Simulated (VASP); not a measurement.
# HfHgO3 (Pm-3m) in VASP: single point with PBEsol

Aim: the single point of HfHgO3 with PBEsol.

Program: VASP 6.6.1. These are calculated values, not measurements. Logs are shortened: lines on timing, memory, paths and dates and some standing lists are left out, and cuts for length are marked.

### 1 The cell of the first run

The structure is cubic, space group Pm-3m (No. 221). The conventional cell has a = 4.123 Å, b = 4.123 Å, c = 4.123 Å, α = 90.00°, β = 90.00°, γ = 90.00°. Within 2.7 Å of Hf (site symmetry m-3m) lie 6 O at 2.06 Å. Within 3.8 Å of Hg (site symmetry m-3m) lie 12 O at 2.92 Å and 8 Hf at 3.57 Å. Within 2.7 Å of O (site symmetry 4/mmm) lie 2 Hf at 2.06 Å.

### 2 Single point, PBEsol

Contents of INCAR:

```
PREC = Accurate
ENCUT = 600
EDIFF = 1E-6
ISMEAR = 1
SIGMA = 0.1
LREAL = F
LASPH = T
NELM = 120
ALGO = Normal
ISIF = 2
LWAVE = F
LCHARG = F
GGA = PS
NBANDS = 28
GGA_COMPAT = F
```

Contents of KPOINTS:

```
Automatic mesh
0
Gamma
  5 5 5
```

Contents of POSCAR:

```
HfHgO3
1.0
    4.1227390000      0.0000000000      0.0000000000
    0.0000000000      4.1227390000      0.0000000000
    0.0000000000      0.0000000000      4.1227390000
Hf Hg O
1 1 3
Direct
    0.5000000000      0.5000000000      0.5000000000
    0.0000000000      0.0000000000      0.0000000000
    0.5000000000      0.5000000000      0.0000000000
    0.5000000000      0.0000000000      0.5000000000
    0.0000000000      0.5000000000      0.5000000000
```

Potentials or basis: VASP PAW PBE potentials, release 64 (Hf_pv, Hg, O).

Run with:

```console
$ cat potpaw_PBE.64/Hf_pv/POTCAR potpaw_PBE.64/Hg/POTCAR potpaw_PBE.64/O/POTCAR > POTCAR
$ mpirun -np 1 vasp_std > vasp.out
```

OUTCAR:

```text
PREC = Accurate
   ENCUT = 600
   EDIFF = 1E-6
   ISMEAR = 1
   LREAL = F
   LASPH = T
   NELM = 120
   ISIF = 2
   GGA = PS

 ion  position               nearest neighbor table
   1  0.500  0.500  0.500-   3 2.06   4 2.06   5 2.06   3 2.06   4 2.06   5 2.06   2 3.57   2 3.57
                             2 3.57   2 3.57   2 3.57   2 3.57   2 3.57   2 3.57
   2  0.000  0.000  0.000-   3 2.92   4 2.92   5 2.92   4 2.92   5 2.92   3 2.92   5 2.92   5 2.92
                             3 2.92   4 2.92   4 2.92   3 2.92   1 3.57   1 3.57   1 3.57   1 3.57
   3  0.500  0.500  0.000-   1 2.06   1 2.06   2 2.92   2 2.92   2 2.92   2 2.92
   4  0.500  0.000  0.500-   1 2.06   1 2.06   2 2.92   2 2.92   2 2.92   2 2.92
   5  0.000  0.500  0.500-   1 2.06   1 2.06   2 2.92   2 2.92   2 2.92   2 2.92

  LATTYP: Found a simple cubic cell.
 ALAT       =     4.1227390000

  Lattice vectors:

 A1 = (   4.1227390000,   0.0000000000,   0.0000000000)
 A2 = (   0.0000000000,   4.1227390000,   0.0000000000)
 A3 = (   0.0000000000,   0.0000000000,   4.1227390000)

Analysis of symmetry for initial positions (statically):
=====================================================================
 Subroutine PRICEL returns:
 Original cell was already a primitive cell.

 Routine SETGRP: Setting up the symmetry group for a
 simple cubic supercell.

 Subroutine GETGRP returns: Found 48 space group operations
 (whereof 48 operations were pure point group operations)
 out of a pool of 48 trial point group operations.

The static configuration has the point symmetry O_h .

Analysis of symmetry for dynamics (positions and initial velocities):
=====================================================================
 Subroutine PRICEL returns:
 Original cell was already a primitive cell.

 Routine SETGRP: Setting up the symmetry group for a
 simple cubic supercell.

 Subroutine GETGRP returns: Found 48 space group operations
 (whereof 48 operations were pure point group operations)
 out of a pool of 48 trial point group operations.

The dynamic configuration has the point symmetry O_h .

 Subroutine INISYM returns: Found 48 space group operations
 (whereof 48 operations are pure point group operations),
 and found     1 'primitive' translations

----------------------------------------------------------------------------------------

                                     Primitive cell

  volume of cell :      70.0741

  direct lattice vectors                    reciprocal lattice vectors
     4.122739000  0.000000000  0.000000000     0.242557193  0.000000000  0.000000000
     0.000000000  4.122739000  0.000000000     0.000000000  0.242557193  0.000000000
     0.000000000  0.000000000  4.122739000     0.000000000  0.000000000  0.242557193

  length of vectors
     4.122739000  4.122739000  4.122739000     0.242557193  0.242557193  0.242557193

  position of ions in fractional coordinates (direct lattice)
     0.500000000  0.500000000  0.500000000
     0.000000000  0.000000000  0.000000000
     0.500000000  0.500000000  0.000000000
     0.500000000  0.000000000  0.500000000
     0.000000000  0.500000000  0.500000000

  ion indices of the primitive-cell ions
   primitive index   ion index
                 1           1
                 2           2
                 3           3
                 4           4
                 5           5

----------------------------------------------------------------------------------------

 KPOINTS: Automatic mesh

Automatic generation of k-mesh.
 Grid dimensions read from file:
 generate k-points for:    5    5    5

 Generating k-lattice:

  Cartesian coordinates                     Fractional coordinates (reciprocal lattice)
     0.048511439  0.000000000  0.000000000     0.200000000  0.000000000  0.000000000
     0.000000000  0.048511439  0.000000000     0.000000000  0.200000000  0.000000000
     0.000000000  0.000000000  0.048511439     0.000000000  0.000000000  0.200000000

  Length of vectors
     0.048511439  0.048511439  0.048511439

  Shift w.r.t. Gamma in fractional coordinates (k-lattice)
     0.000000000  0.000000000  0.000000000

 Subroutine IBZKPT returns following result:
 ===========================================

 Found     10 irreducible k-points:

 Following reciprocal coordinates:
            Coordinates               Weight
  0.000000  0.000000  0.000000      1.000000
  0.200000  0.000000  0.000000      6.000000
  0.400000  0.000000  0.000000      6.000000
  0.200000  0.200000  0.000000     12.000000
  0.400000  0.200000  0.000000     24.000000
  0.400000  0.400000  0.000000     12.000000
  0.200000  0.200000  0.200000      8.000000
  0.400000  0.200000  0.200000     24.000000
  0.400000  0.400000  0.200000     24.000000
  0.400000  0.400000  0.400000      8.000000
   k-points           NKPTS =     10   k-points in BZ     NKDIM =     10   number of bands    NBANDS=     28
   number of dos      NEDOS =    301   number of ions     NIONS =      5
   total plane-waves  NPLWV =  46656
   dimension x,y,z NGX =    36 NGY =   36 NGZ =   36
   dimension x,y,z NGXF=    72 NGYF=   72 NGZF=   72
   ions per type =               1   1   3
   NGX,Y,Z   is equivalent  to a cutoff of  14.52, 14.52, 14.52 a.u.
   NGXF,Y,Z  is equivalent  to a cutoff of  29.03, 29.03, 29.03 a.u.
 SYSTEM =  unknown system
   PREC   = accura    normal or accurate (medium, high low for compatibility)
   ISTART =      0    job   : 0-new  1-cont  2-samecut
   ICHARG =      2    charge: 1-file 2-atom 10-const
   ISPIN  =      1    spin polarized calculation?
   LNONCOLLINEAR =      F non collinear calculations
   LSORBIT =      F    spin-orbit coupling
   LASPH  =      T    aspherical Exc in radial PAW
   ENCUT  =  600.0 eV  44.10 Ry    6.64 a.u.   8.23  8.23  8.23*2*pi/ulx,y,z
   NELM   =    120;   NELMIN=  2; NELMDL= -5     # of ELM steps
   EDIFF  = 0.1E-05   stopping-criterion for ELM
   LREAL  =      F    real-space projection
   EDIFFG = 0.1E-04   stopping-criterion for IOM
   NSW    =      0    number of steps for IOM
   IBRION =     -1    ionic relax: 0-MD 1-quasi-New 2-CG
   NFREE  =      0    steps in history (QN), initial steepest desc. (CG)
   ISIF   =      2    stress and relaxation
   ISYM   =      2    0-nonsym 1-usesym 2-fastsym
   POTIM  = 0.5000    time-step for ionic-motion
   TEBEG  =    0.0;   TEEND  =   0.0 temperature during run
   PSTRESS=    0.0 pullay stress
   NELECT =      40.0000    total number of electrons
   NUPDOWN=      -1.0000    fix difference up-down
   EMIN   =  10.00;   EMAX   =-10.00  energy-range for DOS
   EFERMI =   0.00;   METHOD = LEGACY
   ISMEAR =     1;   SIGMA  =   0.10  broadening in eV -4-tet -1-fermi 0-gaus
   EFERMI_NEDOS =   21; number of points for ismear=-14 and -15
   IALGO  =     38    algorithm
   IMIX   =      4    mixing-type and parameters
     AMIX     =   0.40;   BMIX     =  1.00
     AMIX_MAG =   1.60;   BMIX_MAG =  1.00
  volume/ion in A,a.u.               =      14.01        94.58
  Fermi-wavevector in a.u.,A,eV,Ry     =   1.358029  2.566302 25.092439  1.844242
  Thomas-Fermi vector in A             =   2.484897
   LORBIT       =      0    0 simple, 1 ext, 2 COOP (PROOUT), +10 PAW based schemes
   GGA     = PS    functional components
   LHFCALC =     F    Hartree Fock is set to
   AEXX    =    0.0000 exact exchange contribution
   IVDW    =     0    specifies the selected vdW correction
   LEPSILON=     F    determine dielectric tensor
   LRPA    =     F    only Hartree local field effects (RPA)
 non-spin polarized calculation
 Methfessel and Paxton  Order N= 1 SIGMA  =   0.10
  energy-cutoff  :      600.00
  volume of cell :       70.07
 maximum number of plane-waves:      2356
 NGX is ok and might be reduce to    36
   NGX = 17   NGY = 17   NGZ = 17

 number of electron      39.9999990 magnetization

 Free energy of the ion-electron system (eV)
  ---------------------------------------------------
  ext. energy  EPLUGINS =         0.00000000
  ---------------------------------------------------
  free energy    TOTEN  =       -36.52490074 eV

  energy without entropy =      -36.52034097  energy(sigma->0) =      -36.52338082

 E-fermi :   1.4181     XC(G=0): -11.1877

 val. band max:        1.3910730237   @ k =   0.4000   0.4000   0.0000
 cond. band min:       1.5271294529   @ k =   0.2000   0.0000   0.0000
 fundamental gap:      0.1360564292
 Fermi energy:         1.4180538856

 k-point     1 :       0.0000    0.0000    0.0000
  band No.  band energies     occupation
      1     -27.2153      2.00000
      2     -27.2153      2.00000
      3     -27.2153      2.00000
      4     -15.5470      2.00000
      5     -14.7893      2.00000
      6     -14.7893      2.00000
[... 20 lines left out ...]
     27      11.2490      0.00000
     28      11.2490      0.00000

 k-point     2 :       0.2000    0.0000    0.0000
  band No.  band energies     occupation
      1     -27.2681      2.00000
      2     -27.2138      2.00000
      3     -27.2138      2.00000
      4     -15.4047      2.00000
      5     -14.7797      2.00000
      6     -14.5827      2.00000
[... 20 lines left out ...]
     27      11.1527      0.00000
     28      11.1529      0.00000

 k-point     3 :       0.4000    0.0000    0.0000
  band No.  band energies     occupation
      1     -27.3511      2.00000
      2     -27.2113      2.00000
      3     -27.2113      2.00000
      4     -15.2616      2.00000
      5     -14.7642      2.00000
      6     -14.1071      2.00000
[... 20 lines left out ...]
     27      11.2095      0.00000
     28      11.2095      0.00000

 k-point     4 :       0.2000    0.2000    0.0000
  band No.  band energies     occupation
      1     -27.2669      2.00000
      2     -27.2659      2.00000
      3     -27.2123      2.00000
      4     -15.2480      2.00000
      5     -14.6432      2.00000
      6     -14.5200      2.00000
[... 20 lines left out ...]
     27      10.8039      0.00000
     28      10.8538      0.00000

 k-point     5 :       0.4000    0.2000    0.0000
  band No.  band energies     occupation
      1     -27.3492      2.00000
      2     -27.2637      2.00000
      3     -27.2098      2.00000
      4     -15.1120      2.00000
      5     -14.5784      2.00000
      6     -14.0900      2.00000
[... 20 lines left out ...]
     27      10.5502      0.00000
     28      10.8477      0.00000

 k-point     6 :       0.4000    0.4000    0.0000
  band No.  band energies     occupation
      1     -27.3463      2.00000
      2     -27.3459      2.00000
      3     -27.2072      2.00000
      4     -15.0178      2.00000
      5     -14.0896      2.00000
      6     -14.0461      2.00000
[... 20 lines left out ...]
     27       9.6070      0.00000
     28      10.8797      0.00000

 k-point     7 :       0.2000    0.2000    0.2000
  band No.  band energies     occupation
      1     -27.2656      2.00000
      2     -27.2643      2.00000
      3     -27.2643      2.00000
      4     -15.0328      2.00000
      5     -14.5128      2.00000
      6     -14.5128      2.00000
[... 20 lines left out ...]
     27       9.6953      0.00000
     28      12.0613      0.00000

 k-point     8 :       0.4000    0.2000    0.2000
  band No.  band energies     occupation
      1     -27.3474      2.00000
      2     -27.2624      2.00000
      3     -27.2617      2.00000
      4     -14.8528      2.00000
      5     -14.5011      2.00000
      6     -14.0781      2.00000
[... 20 lines left out ...]
     27      10.3448      0.00000
     28      11.9844      0.00000

 k-point     9 :       0.4000    0.4000    0.2000
  band No.  band energies     occupation
      1     -27.3445      2.00000
      2     -27.3442      2.00000
      3     -27.2594      2.00000
      4     -14.6838      2.00000
      5     -14.0844      2.00000
      6     -14.0432      2.00000
[... 20 lines left out ...]
     27       9.8668      0.00000
     28      12.3298      0.00000

 k-point    10 :       0.4000    0.4000    0.4000
  band No.  band energies     occupation
      1     -27.3418      2.00000
      2     -27.3415      2.00000
      3     -27.3415      2.00000
      4     -14.1230      2.00000
      5     -14.0385      2.00000
      6     -14.0385      2.00000
[... 20 lines left out ...]
     27       9.7129      0.00000
     28      14.0843      0.00000

------------------------ aborting loop because EDIFF is reached ----------------------------------------

  FORCE on cell =-STRESS in cart. coord.  units (eV):
  Direction    XX          YY          ZZ          XY          YZ          ZX
  --------------------------------------------------------------------------------------
  -------------------------------------------------------------------------------------
  Total       -2.4758712     -2.4758712     -2.4758712      0.0000000      0.0000000      0.0000000
  in kB      -56.6084302    -56.6084302    -56.6084302      0.0000000      0.0000000      0.0000000
  external PRESSURE =     -56.6084302 kB  Pullay stress =       0.0000000 kB

 VOLUME and BASIS-vectors are now :
 -----------------------------------------------------------------------------
  energy-cutoff  :      600.00
  volume of cell :       70.07
      direct lattice vectors                 reciprocal lattice vectors
     4.122739000  0.000000000  0.000000000     0.242557193  0.000000000  0.000000000
     0.000000000  4.122739000  0.000000000     0.000000000  0.242557193  0.000000000
     0.000000000  0.000000000  4.122739000     0.000000000  0.000000000  0.242557193

 POSITION                                       TOTAL-FORCE (eV/Angst)
 -----------------------------------------------------------------------------------
      2.06137      2.06137      2.06137         0.000000      0.000000      0.000000
      0.00000      0.00000      0.00000         0.000000      0.000000      0.000000
      2.06137      2.06137      0.00000         0.000000      0.000000      0.000000
      2.06137      0.00000      2.06137         0.000000      0.000000      0.000000
      0.00000      2.06137      2.06137         0.000000      0.000000      0.000000
 -----------------------------------------------------------------------------------
    total drift:                                0.000000      0.000000      0.000000

  FREE ENERGIE OF THE ION-ELECTRON SYSTEM (eV)
  ---------------------------------------------------
  free  energy   TOTEN  =       -36.5249007414 eV

  energy  without entropy=      -36.5203409732  energy(sigma->0) =      -36.52338082
```

Wall time 22 s (1 thread of Intel Xeon (Emerald Rapids), shared host); peak memory 0.22 GiB.

What came out:

| Item | Value |
| --- | --- |
| Free energy | -36.5249 eV |
| Pressure | -5.7 GPa |
| Band gap on the k mesh | zero (bands 20 and 21 overlap by 0.41 eV) |

Caveat: the cell stands under tension; the PAW data sets were made with another functional, which shifts forces and pressure a little; spin-orbit coupling is left out, which moves the levels of the heavy elements.

The gap in the log of VASP goes by the Fermi energy; the results here count the filled bands.